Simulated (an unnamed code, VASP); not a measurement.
# H23C21 (amorphous polystyrene at 300 K) in two plane-wave programs

Aim: how closely do two programs agree when they are given the same cell, functional and k mesh? Of the first pair: The structure shown is the start of the unnamed-code relaxation below; VASP solves that cell, so the two are compared at the walk's first step.

Main program and level: unnamed code; plane waves, with VASP 6.6.1 beside it; PBE with D4.

### 1. The starting structure

The cell holds 176 atoms: 84 C and 92 H. Cell: a = 12.245 Å, b = 11.606 Å, c = 11.883 Å, α = 97.1°, β = 91.2°, γ = 89.5°. As first built, before any earlier steps moved the atoms or strained the cell (in the runner's words): 2 polystyrene chains of 5 units placed at random, at 0.988 g/cm^3; overlaps pushed apart, then 20 ps at 800 K with MMFF94 bonds, angles, torsions, charges and radii (Halgren, J. Comput. Chem. 17, 490 (1996)) in harmonic and 12-6 forms; charges of ions scaled by 0.8. Snapshot after 30 ps at 300 K and fixed volume.

### 2. The unnamed code: relaxation, PBE with D4

The unnamed code runs on its default PAW (the set named soft_2) files.

The two programs are compared at the cell with which this relaxation starts, whose forces are those of its first step.

Input file input.yaml:

```yaml
crystal:
  lattice:
    - [12.244, 0.04972, -0.12648]
    - [0.04972, 11.58287, -0.72406]
    - [-0.12648, -0.72406, 11.86051]
  atoms:
    - { symbol: C, position: [0.82603, 0.44691, 0.32499] }
    - { symbol: C, position: [0.9229, 0.5176, 0.29836] }
    - { symbol: C, position: [0.0288, 0.44821, 0.27918] }
    - { symbol: C, position: [0.05926, 0.38653, 0.37936] }
    - { symbol: C, position: [0.05826, 0.26635, 0.37147] }
    - { symbol: C, position: [0.08311, 0.20971, 0.46466] }
    - { symbol: C, position: [0.11037, 0.27261, 0.56744] }
    - { symbol: C, position: [0.11278, 0.39237, 0.57637] }
    - { symbol: C, position: [0.08708, 0.44855, 0.48341] }
    - { symbol: C, position: [0.11906, 0.52802, 0.25014] }
    - { symbol: C, position: [0.2263, 0.46866, 0.21531] }
    - { symbol: C, position: [0.21815, 0.38773, 0.10651] }
    - { symbol: C, position: [0.16027, 0.41704, 0.01233] }
    - { symbol: C, position: [0.16169, 0.34567, 0.91035] }
    - { symbol: C, position: [0.22178, 0.24366, 0.90047] }
    - { symbol: C, position: [0.27919, 0.21283, 0.99369] }
    - { symbol: C, position: [0.27664, 0.28412, 0.09562] }
    - { symbol: C, position: [0.31506, 0.5593, 0.20448] }
    - { symbol: C, position: [0.39372, 0.58499, 0.30572] }
    - { symbol: C, position: [0.47817, 0.66889, 0.27641] }
    - { symbol: C, position: [0.57941, 0.6298, 0.23781] }
    - { symbol: C, position: [0.65623, 0.70547, 0.20617] }
    - { symbol: C, position: [0.63289, 0.82256, 0.21312] }
    - { symbol: C, position: [0.53244, 0.86318, 0.25204] }
    - { symbol: C, position: [0.45607, 0.78709, 0.28317] }
    - { symbol: C, position: [0.33815, 0.62673, 0.41689] }
    - { symbol: C, position: [0.41862, 0.65977, 0.51532] }
    - { symbol: C, position: [0.3651, 0.73255, 0.61194] }
    - { symbol: C, position: [0.29413, 0.6867, 0.68382] }
    - { symbol: C, position: [0.25161, 0.75511, 0.77585] }
[... 140 atom lines left out ...]
    - { symbol: H, position: [0.19519, 0.90031, 0.33961] }
    - { symbol: H, position: [0.27102, 0.83696, 0.15002] }
    - { symbol: H, position: [0.15388, 0.83371, 0.98068] }
    - { symbol: H, position: [0.78426, 0.95121, 0.02323] }
    - { symbol: H, position: [0.78481, 0.86169, 0.89362] }
    - { symbol: H, position: [0.81521, 0.80221, 0.01855] }
kpoints:
  mp_grid: { grid: [1, 1, 1] }
hamiltonian:
  xc: pbe
  dispersion: d4
scf:
  occupations: { method: gaussian, width: 0.05 }
output:
  forces: true
  eigenvalues: true
  stress: true
relax:
  f_tol: 0.05
  max_steps: 70
```

The run is started by

```
dft run input.yaml --threads 4 --pin off --max-ram 8192MiB --backend cpu --events-out ev --progress --plain --runs-dir out
```

Numbers of over 12 decimals in the logs are rounded to 6 here.

What it wrote:

```text
Warning: output.stress: scf.convergence.dr2_threshold = 1e-7 eV (the SCF's general default) is looser than the 1.08e-8 eV advised for a printed stress (1e-10 eV for each atom of the cell: 176, of which 108 are counted). What an SCF threshold leaves in a stress goes as its square root, and in the free energy as the threshold itself, and one threshold admits the most on a small cell: [figures from the program's tests c [...]
Engine: dft, x86_64-unknown-linux-gnu
Pseudopotentials: kind: paw
Pseudopotential: C, paw, valence charge 4, recommended cutoff 420 eV (normal), C.paw
Pseudopotential: H, paw, valence charge 1, recommended cutoff 420 eV (normal), H.paw
Functional definition: PBE
  parameter kappa = 0.804
  parameter beta = 0.066725
  exchange = pbe_x(kappa = kappa, mu = beta*pi^2/3)
  correlation = pbe_c(beta = beta)
Crystal: 176 atoms, lattice volume = 1675.441 Å³
Basis set: ecut = 420 eV, 32747 PW (Γ), exchange–correlation on 180×160×160 points (8 copies of the dense FFT grid, shifted against one another)
Bands: 390, of which v1, the nominal top of the filled ones, is band 214 counted from 1 (213 counted from 0)
Symmetry: 1 space group operations
Space group: P1 (ITA 1), of the structure as read, at distance tolerance 1.2e-4 Å
k-points: 1
Non-local potential: C, projectors of the file, l = 0: 2, l = 1: 2, l = 2: 1
Non-local potential: H, projectors of the file, l = 0: 2, l = 1: 1
PAW form: soft (Blöchl's): semilocal exchange-correlation on the pseudo side does not see the compensation charge
PAW one-centre angular grid: C, 110 points (default); XC on 64 Gauss nodes
PAW one-centre angular grid: H, 110 points (default); XC on 64 Gauss nodes
Initial density: superposition of atomic densities (neutral atoms: chi_scale 0, normalization atom), corrected by the library's trained network
Initial wavefunctions: pseudopotential atomic-orbital guess
Functional: x = pbe(κ = 0.804, μ = 0.219515), c = pbe(β = 0.066725)
SCF iter   1: F=—  HF=-22559.886009 eV  |F-HF|=—  |Δ(HF+E_count)|=         —  Δρ=3.28e-3  dr2=2.35e-1  ethr=1.77e-3  ⟨swp⟩=6.0  Hψ=1792  notcnv=0  defer=70
preconditioner: auto → Resta (q_TF=auto, 2.173 Å⁻¹)  ε∞=2.5  [insulator: Δε(μ)=4.105 eV  Ē_g=15.400 eV  σ=0.050 eV  W_gap=1.00  n_scr=280 (ndim 8)  ℏωp=18.8 eV  f_vac=0.178  D(μ)=0.00/eV (n_scr^D=0)  ε∞_Penn≈2.5]
SCF iter   2: F=—  HF=-22559.884371 eV  |F-HF|=—  |Δ(HF+E_count)|=   1.64e-3  Δρ=1.57e-3  dr2=4.10e-2  ethr=5.48e-5  ⟨swp⟩=3.0  Hψ=681  notcnv=0  defer=157
SCF iter   3: F=—  HF=-22559.901174 eV  |F-HF|=—  |Δ(HF+E_count)|=   1.68e-2  Δρ=5.84e-4  dr2=7.25e-3  ethr=9.57e-6  ⟨swp⟩=2.0  Hψ=375  notcnv=0  defer=157
SCF iter   4: F=—  HF=-22559.903943 eV  |F-HF|=—  |Δ(HF+E_count)|=   2.77e-3  Δρ=1.72e-4  dr2=7.91e-4  ethr=1.69e-6  ⟨swp⟩=2.0  Hψ=383  notcnv=0  defer=157
SCF iter   5: F=—  HF=-22559.904318 eV  |F-HF|=—  |Δ(HF+E_count)|=   3.75e-4  Δρ=6.50e-5  dr2=1.10e-4  ethr=1.85e-7  ⟨swp⟩=2.0  Hψ=597  notcnv=0  defer=166
SCF iter   6: F=-22559.904353 eV  HF=-22559.904352 eV  |F-HF|=8.05e-7  |Δ(HF+E_count)|=   3.43e-5  Δρ=2.21e-5  dr2=1.22e-5  ethr=1.46e-8  ⟨swp⟩=14.0  Hψ=2604  notcnv=0
SCF 1 converged in 6 iterations: F = -22559.904353 eV  dr2 = 1.22e-5
  greatest PAW one-centre occupation: 0.683 electrons in one spin orbital (limit 2), on the C atom at site 95 (counted from 0), in its partial waves of l = 0
relax step   1: F+E_penalty+E_count = -22559.90435303 eV  Δ(F+E_penalty+E_count) = +0.000e0 eV  max|allowed force component| = 3.876e-1 eV/Å  Δτ_max = 0.0000 Å  (6 SCF iters, dr2 threshold 6.25e-5 eV, accepted)
Initial density: handed on by an earlier stage of this run
Initial wavefunctions: those handed on with the density
iter 1 solved again at ethr=1.79e-4 eV; its pass at ethr=3.10e-3 eV (dr2=7.66e-1 eV) is discarded
SCF iter   1: F=—  HF=-22560.628202 eV  |F-HF|=—  |Δ(HF+E_count)|=         —  Δρ=8.74e-3  dr2=7.97e-1  ethr=1.79e-4  ⟨swp⟩=1.0  Hψ=1083  notcnv=0  defer=166
[...]
- { symbol: H, position: [0.281885, 0.558485, 0.438024] }
    - { symbol: H, position: [0.285453, 0.702042, 0.405069] }
    - { symbol: H, position: [0.480077, 0.715226, 0.483985] }
    - { symbol: H, position: [0.272955, 0.593098, 0.671260] }
    - { symbol: H, position: [0.195476, 0.714608, 0.834775] }
    - { symbol: H, position: [0.243859, 0.925024, 0.874340] }
    - { symbol: H, position: [0.363803, 0.012202, 0.742338] }
    - { symbol: H, position: [0.440053, 0.888337, 0.575852] }
    - { symbol: H, position: [0.419067, 0.493494, 0.581638] }
    - { symbol: H, position: [0.510270, 0.502160, 0.470885] }
    - { symbol: H, position: [0.616751, 0.488056, 0.634450] }
    - { symbol: H, position: [0.452182, 0.448529, 0.759267] }
    - { symbol: H, position: [0.380796, 0.502272, 0.950305] }
    - { symbol: H, position: [0.424089, 0.697441, 0.056383] }
    - { symbol: H, position: [0.541440, 0.832659, 0.968420] }
    - { symbol: H, position: [0.613435, 0.778098, 0.777043] }
    - { symbol: H, position: [0.732681, 0.659059, 0.646999] }
    - { symbol: H, position: [0.683357, 0.622652, 0.505381] }
    - { symbol: H, position: [0.627019, 0.742859, 0.591613] }
    - { symbol: C, position: [0.384206, 0.234490, 0.423289] }
    - { symbol: C, position: [0.396702, 0.213820, 0.547158] }
    - { symbol: C, position: [0.512366, 0.235702, 0.599241] }
    - { symbol: C, position: [0.597732, 0.165555, 0.529551] }
    - { symbol: C, position: [0.669014, 0.218833, 0.461496] }
    - { symbol: C, position: [0.751716, 0.155513, 0.402247] }
    - { symbol: C, position: [0.763463, 0.037017, 0.409149] }
    - { symbol: C, position: [0.690959, 0.981983, 0.473671] }
    - { symbol: C, position: [0.609234, 0.045849, 0.532947] }
    - { symbol: C, position: [0.511833, 0.213558, 0.724525] }
    - { symbol: C, position: [0.610184, 0.256103, 0.801329] }
    - { symbol: C, position: [0.592289, 0.228958, 0.921187] }
    - { symbol: C, position: [0.591144, 0.316995, 0.013015] }
    - { symbol: C, position: [0.579426, 0.290562, 0.123588] }
    - { symbol: C, position: [0.568443, 0.175756, 0.144588] }
    - { symbol: C, position: [0.567860, 0.087416, 0.053623] }
    - { symbol: C, position: [0.579820, 0.113897, 0.943328] }
    - { symbol: C, position: [0.718193, 0.202648, 0.756463] }
    - { symbol: C, position: [0.821078, 0.237416, 0.827770] }
    - { symbol: C, position: [0.847834, 0.364311, 0.827768] }
    - { symbol: C, position: [0.859376, 0.438867, 0.929203] }
    - { symbol: C, position: [0.889081, 0.554639, 0.928807] }
    - { symbol: C, position: [0.908030, 0.597577, 0.826404] }
    - { symbol: C, position: [0.896733, 0.524191, 0.724789] }
[...]
- { symbol: C, position: [0.947309, 0.903831, 0.963610] }
    - { symbol: C, position: [0.014336, 0.899319, 0.071431] }
    - { symbol: C, position: [0.972951, 0.935879, 0.178959] }
    - { symbol: C, position: [0.038779, 0.935973, 0.276239] }
    - { symbol: C, position: [0.148049, 0.901634, 0.267718] }
    - { symbol: C, position: [0.190423, 0.865009, 0.161140] }
    - { symbol: C, position: [0.123486, 0.862682, 0.064679] }
    - { symbol: C, position: [0.826056, 0.878629, 0.976435] }
    - { symbol: H, position: [0.298745, 0.224499, 0.394299] }
    - { symbol: H, position: [0.434004, 0.173166, 0.367917] }
    - { symbol: H, position: [0.409859, 0.322608, 0.411183] }
    - { symbol: H, position: [0.372905, 0.123971, 0.556065] }
    - { symbol: H, position: [0.338992, 0.270182, 0.598533] }
[...]
- { symbol: H, position: [0.888115, 0.964595, 0.187009] }
    - { symbol: H, position: [0.00458441, 0.962221, 0.359444] }
    - { symbol: H, position: [0.199365, 0.903194, 0.344048] }
    - { symbol: H, position: [0.275635, 0.838023, 0.152560] }
    - { symbol: H, position: [0.156576, 0.831934, 0.981966] }
    - { symbol: H, position: [0.783762, 0.952377, 0.024295] }
    - { symbol: H, position: [0.784307, 0.861721, 0.893567] }
    - { symbol: H, position: [0.814265, 0.801729, 0.019878] }
```

Elapsed: 37 s, on 4 threads of Intel Xeon 6975P-C (Granite Rapids), shared host; peak memory 2.1 GiB.

In the SCF lines HF is the Harris–Foulkes energy and dr2 the Hartree energy of the density residual, in eV; the loop may stop once dr2 is under the threshold and the program's other checks hold. Hψ counts applications of the Hamiltonian.

### 3. VASP: single point, PBE with D4, start cell, pair 1

The same cell, functional, mesh and smearing now go to VASP, with its own data sets.

Lines of VASP's logs that name or quote its potential files are left out.

Input file INCAR:

```
SYSTEM = H23C21
PREC = Accurate
ENCUT = 520
EDIFF = 1E-06
NELM = 120
ISMEAR = 0
SIGMA = 0.05
LREAL = Auto
ALGO = Normal
GGA = PE
IVDW = 13
NBANDS = 352
LORBIT = 11
LWAVE = .FALSE.
LCHARG = .FALSE.
ISIF = 2
LASPH = .TRUE.
GGA_COMPAT = .FALSE.
EFERMI = MIDGAP
NCORE = 4
```

Input file POSCAR:

```
H23C21
1.0
   12.2440000000      0.0497200000     -0.1264800000
    0.0497200000     11.5828700000     -0.7240600000
   -0.1264800000     -0.7240600000     11.8605100000
C H
84 92
Direct
    0.8260278023      0.4469137140      0.3249917871
    0.9229011205      0.5176043679      0.2983602857
    0.0287998530      0.4482056940      0.2791760574
    0.0592586386      0.3865303514      0.3793568910
    0.0582604286      0.2663476032      0.3714697281
    0.0831136937      0.2097072880      0.4646640725
    0.1103737303      0.2726072050      0.5674413699
    0.1127810106      0.3923743003      0.5763721019
    0.0870826400      0.4485492972      0.4834101414
    0.1190611241      0.5280207768      0.2501391234
    0.2263010698      0.4686614070      0.2153079031
    0.2181470879      0.3877339195      0.1065075503
    0.1602682171      0.4170433426      0.0123295817
    0.1616918271      0.3456664755      0.9103515827
    0.2217802320      0.2436589463      0.9004734586
    0.2791898364      0.2128326253      0.9936938227
    0.2766389914      0.2841161473      0.0956203770
    0.3150566836      0.5592991887      0.2044780992
    0.3937178516      0.5849916492      0.3057175861
    0.4781691824      0.6688899027      0.2764126721
    0.5794074730      0.6297993073      0.2378140521
    0.6562316804      0.7054687539      0.2061717320
    0.6328861307      0.8225634788      0.2131217587
    0.5324371766      0.8631815967      0.2520412631
    0.4560667832      0.7870898191      0.2831736225
    0.3381466451      0.6267309094      0.4168926606
    0.4186192427      0.6597681656      0.5153200579
    0.3650992695      0.7325495782      0.6119372273
    0.2941315129      0.6867037446      0.6838168398
    0.2516077516      0.7551109131      0.7758493485
[... 140 atom lines left out ...]
    0.1951887110      0.9003117897      0.3396116375
    0.2710193097      0.8369641550      0.1500180674
    0.1538781432      0.8337067900      0.9806758939
    0.7842571129      0.9512087228      0.0232304536
    0.7848074012      0.8616873945      0.8936188929
    0.8152124112      0.8022106484      0.0185537306
```

Input file KPOINTS:

```
Automatic mesh
0
Gamma
1 1 1
0 0 0
```

PAW data sets: C and H (PBE family, release 64).

The run is started by

```
mpirun -np 16 vasp_gam
```

What it wrote:

```text
[banner, memory and clock lines left out]
running   16 mpi-ranks, on    1 nodes
[...]
LDA part: xc-table for (Slater+PW92), standard interpolation
 POSCAR, INCAR and KPOINTS ok, starting setup
[...]
entering main loop
       N       E                     dE             d eps       ncg     rms          rms(c)
DAV:   1     0.271603298893E+04    0.27160E+04   -0.21928E+05   712   0.113E+03
DAV:   2    -0.868990451394E+03   -0.35850E+04   -0.33684E+04   872   0.268E+02
DAV:   3    -0.119604368371E+04   -0.32705E+03   -0.32347E+03   896   0.801E+01
DAV:   4    -0.120412305358E+04   -0.80794E+01   -0.80566E+01   888   0.143E+01
[...]
DAV:  16    -0.109541581312E+04    0.96188E-05   -0.23350E-05   928   0.150E-02    0.800E-03
DAV:  17    -0.109541581119E+04    0.19305E-05   -0.11194E-05   928   0.109E-02    0.333E-03
DAV:  18    -0.109541581178E+04   -0.58991E-06   -0.94309E-06   880   0.632E-03
   1 F= -.11068216E+04 E0= -.11068216E+04  d E =0.000000E+00
```

OUTCAR, selected parts (step 3):

```text
  FREE ENERGIE OF THE ION-ELECTRON SYSTEM (eV)
  ---------------------------------------------------
  free  energy   TOTEN  =     -1106.8215558950 eV

  energy  without entropy=    -1106.8215558950  energy(sigma->0) =    -1106.82155589
```

The run ends at a pressure of 3.95 GPa, with forces up to 0.41 eV/Å.

### 4. Side by side

Known differences besides the potentials themselves: the cutoff is 420 eV in the unnamed code and 520 eV in VASP (PREC = Accurate, projectors in real space). Total energies have different zeros and are not compared.

Forces on 10 of the 176 atoms, those with the largest forces and the largest differences (eV/Å; atoms numbered as in POSCAR):

```
atom         unnamed x, y, z            VASP x, y, z
 C16   0.160, -0.270, -0.012   0.176, -0.306, -0.020
 C64     0.026, 0.177, 0.266     0.027, 0.201, 0.301
 C83   0.117, -0.082, -0.253   0.136, -0.086, -0.290
 H93    0.080, -0.205, 0.324    0.083, -0.213, 0.337
 H94     0.089, 0.189, 0.329     0.093, 0.197, 0.342
H110    -0.081, 0.385, 0.009    -0.084, 0.399, 0.009
H126     0.085, 0.340, 0.172     0.089, 0.354, 0.179
H145    0.042, 0.377, -0.089    0.044, 0.395, -0.093
H157  -0.028, -0.214, -0.328  -0.030, -0.223, -0.341
H169    -0.371, 0.116, 0.034    -0.387, 0.121, 0.035
```

The forces differ by 14 meV/Å r.m.s., which is 6.9 % of the r.m.s. force of 0.200 eV/Å (both taken over all components).

### 5. The unnamed code: relaxation, PBE with D4

The two programs are compared at the cell with which this relaxation starts, whose forces are those of its first step. The cell compared in this pair holds 1779.08 Å³, against 1675.44 Å³ for the pair before.

The structure compared here is the start of the unnamed-code relaxation; VASP solves that cell, so the two are compared at the walk's first step.

Edit input.yaml of step 2 so:

```diff
@@ -2,5 +2,5 @@
   lattice:
-    - [12.244, 0.04972, -0.12648]
-    - [0.04972, 11.58287, -0.72406]
-    - [-0.12648, -0.72406, 11.86051]
+    - [12.49142, 0.05073, -0.12904]
+    - [0.05073, 11.81693, -0.73869]
+    - [-0.12904, -0.73869, 12.10018]
   atoms:
```

The run is started by

```
dft run input.yaml --threads 4 --pin off --max-ram 8192MiB --backend cpu --events-out ev --progress --plain --runs-dir out
```

What it wrote:

```text
[...]
Crystal: 176 atoms, lattice volume = 1779.076 Å³
Basis set: ecut = 420 eV, 34747 PW (Γ), exchange–correlation on 180×160×180 points (8 copies of the dense FFT grid, shifted against one another)
Bands: 390, of which v1, the nominal top of the filled ones, is band 214 counted from 1 (213 counted from 0)
Symmetry: 1 space group operations
[...]
k-points: 1
[...]
- { symbol: C, position: [0.757958, 0.039013, 0.409039] }
    - { symbol: C, position: [0.687193, 0.984827, 0.472509] }
[...]
- { symbol: C, position: [0.142143, 0.899488, 0.260339] }
    - { symbol: C, position: [0.183868, 0.864407, 0.155734] }
    - { symbol: C, position: [0.118852, 0.864531, 0.060869] }
    - { symbol: C, position: [0.827130, 0.879288, 0.974903] }
[...]
- { symbol: H, position: [0.151621, 0.835509, 0.979567] }
    - { symbol: H, position: [0.785369, 0.950884, 0.022530] }
    - { symbol: H, position: [0.785885, 0.862790, 0.893841] }
    - { symbol: H, position: [0.816889, 0.803450, 0.017207] }
```

Run time: 38 s. Hardware: 4 threads of Intel Xeon 6975P-C (Granite Rapids), shared host; peak memory 2.2 GiB.

(Part 1 of 2 ends here.)

[Lines on the potential files, build, host, timing and source positions are cut from VASP's logs without a mark.]

[Logs are printed without paths, hosts, clocks, repeated set-up lines and the standing remarks that a program may print on its own settings, such as how far it seeks lower states.]

[Hosts, paths, dates, database ids (printed as entryN), source tags and the programs' standing remarks are cut or masked in the printed files.]

[VASP runs that did not converge can be left out without a line of their own.]

[The MMFF94 radii named for the starting cell were scaled by 0.96; in molecules described by MMFF94, hydrogen bound to N, O or S took a small fixed 12-6 site in their place.]
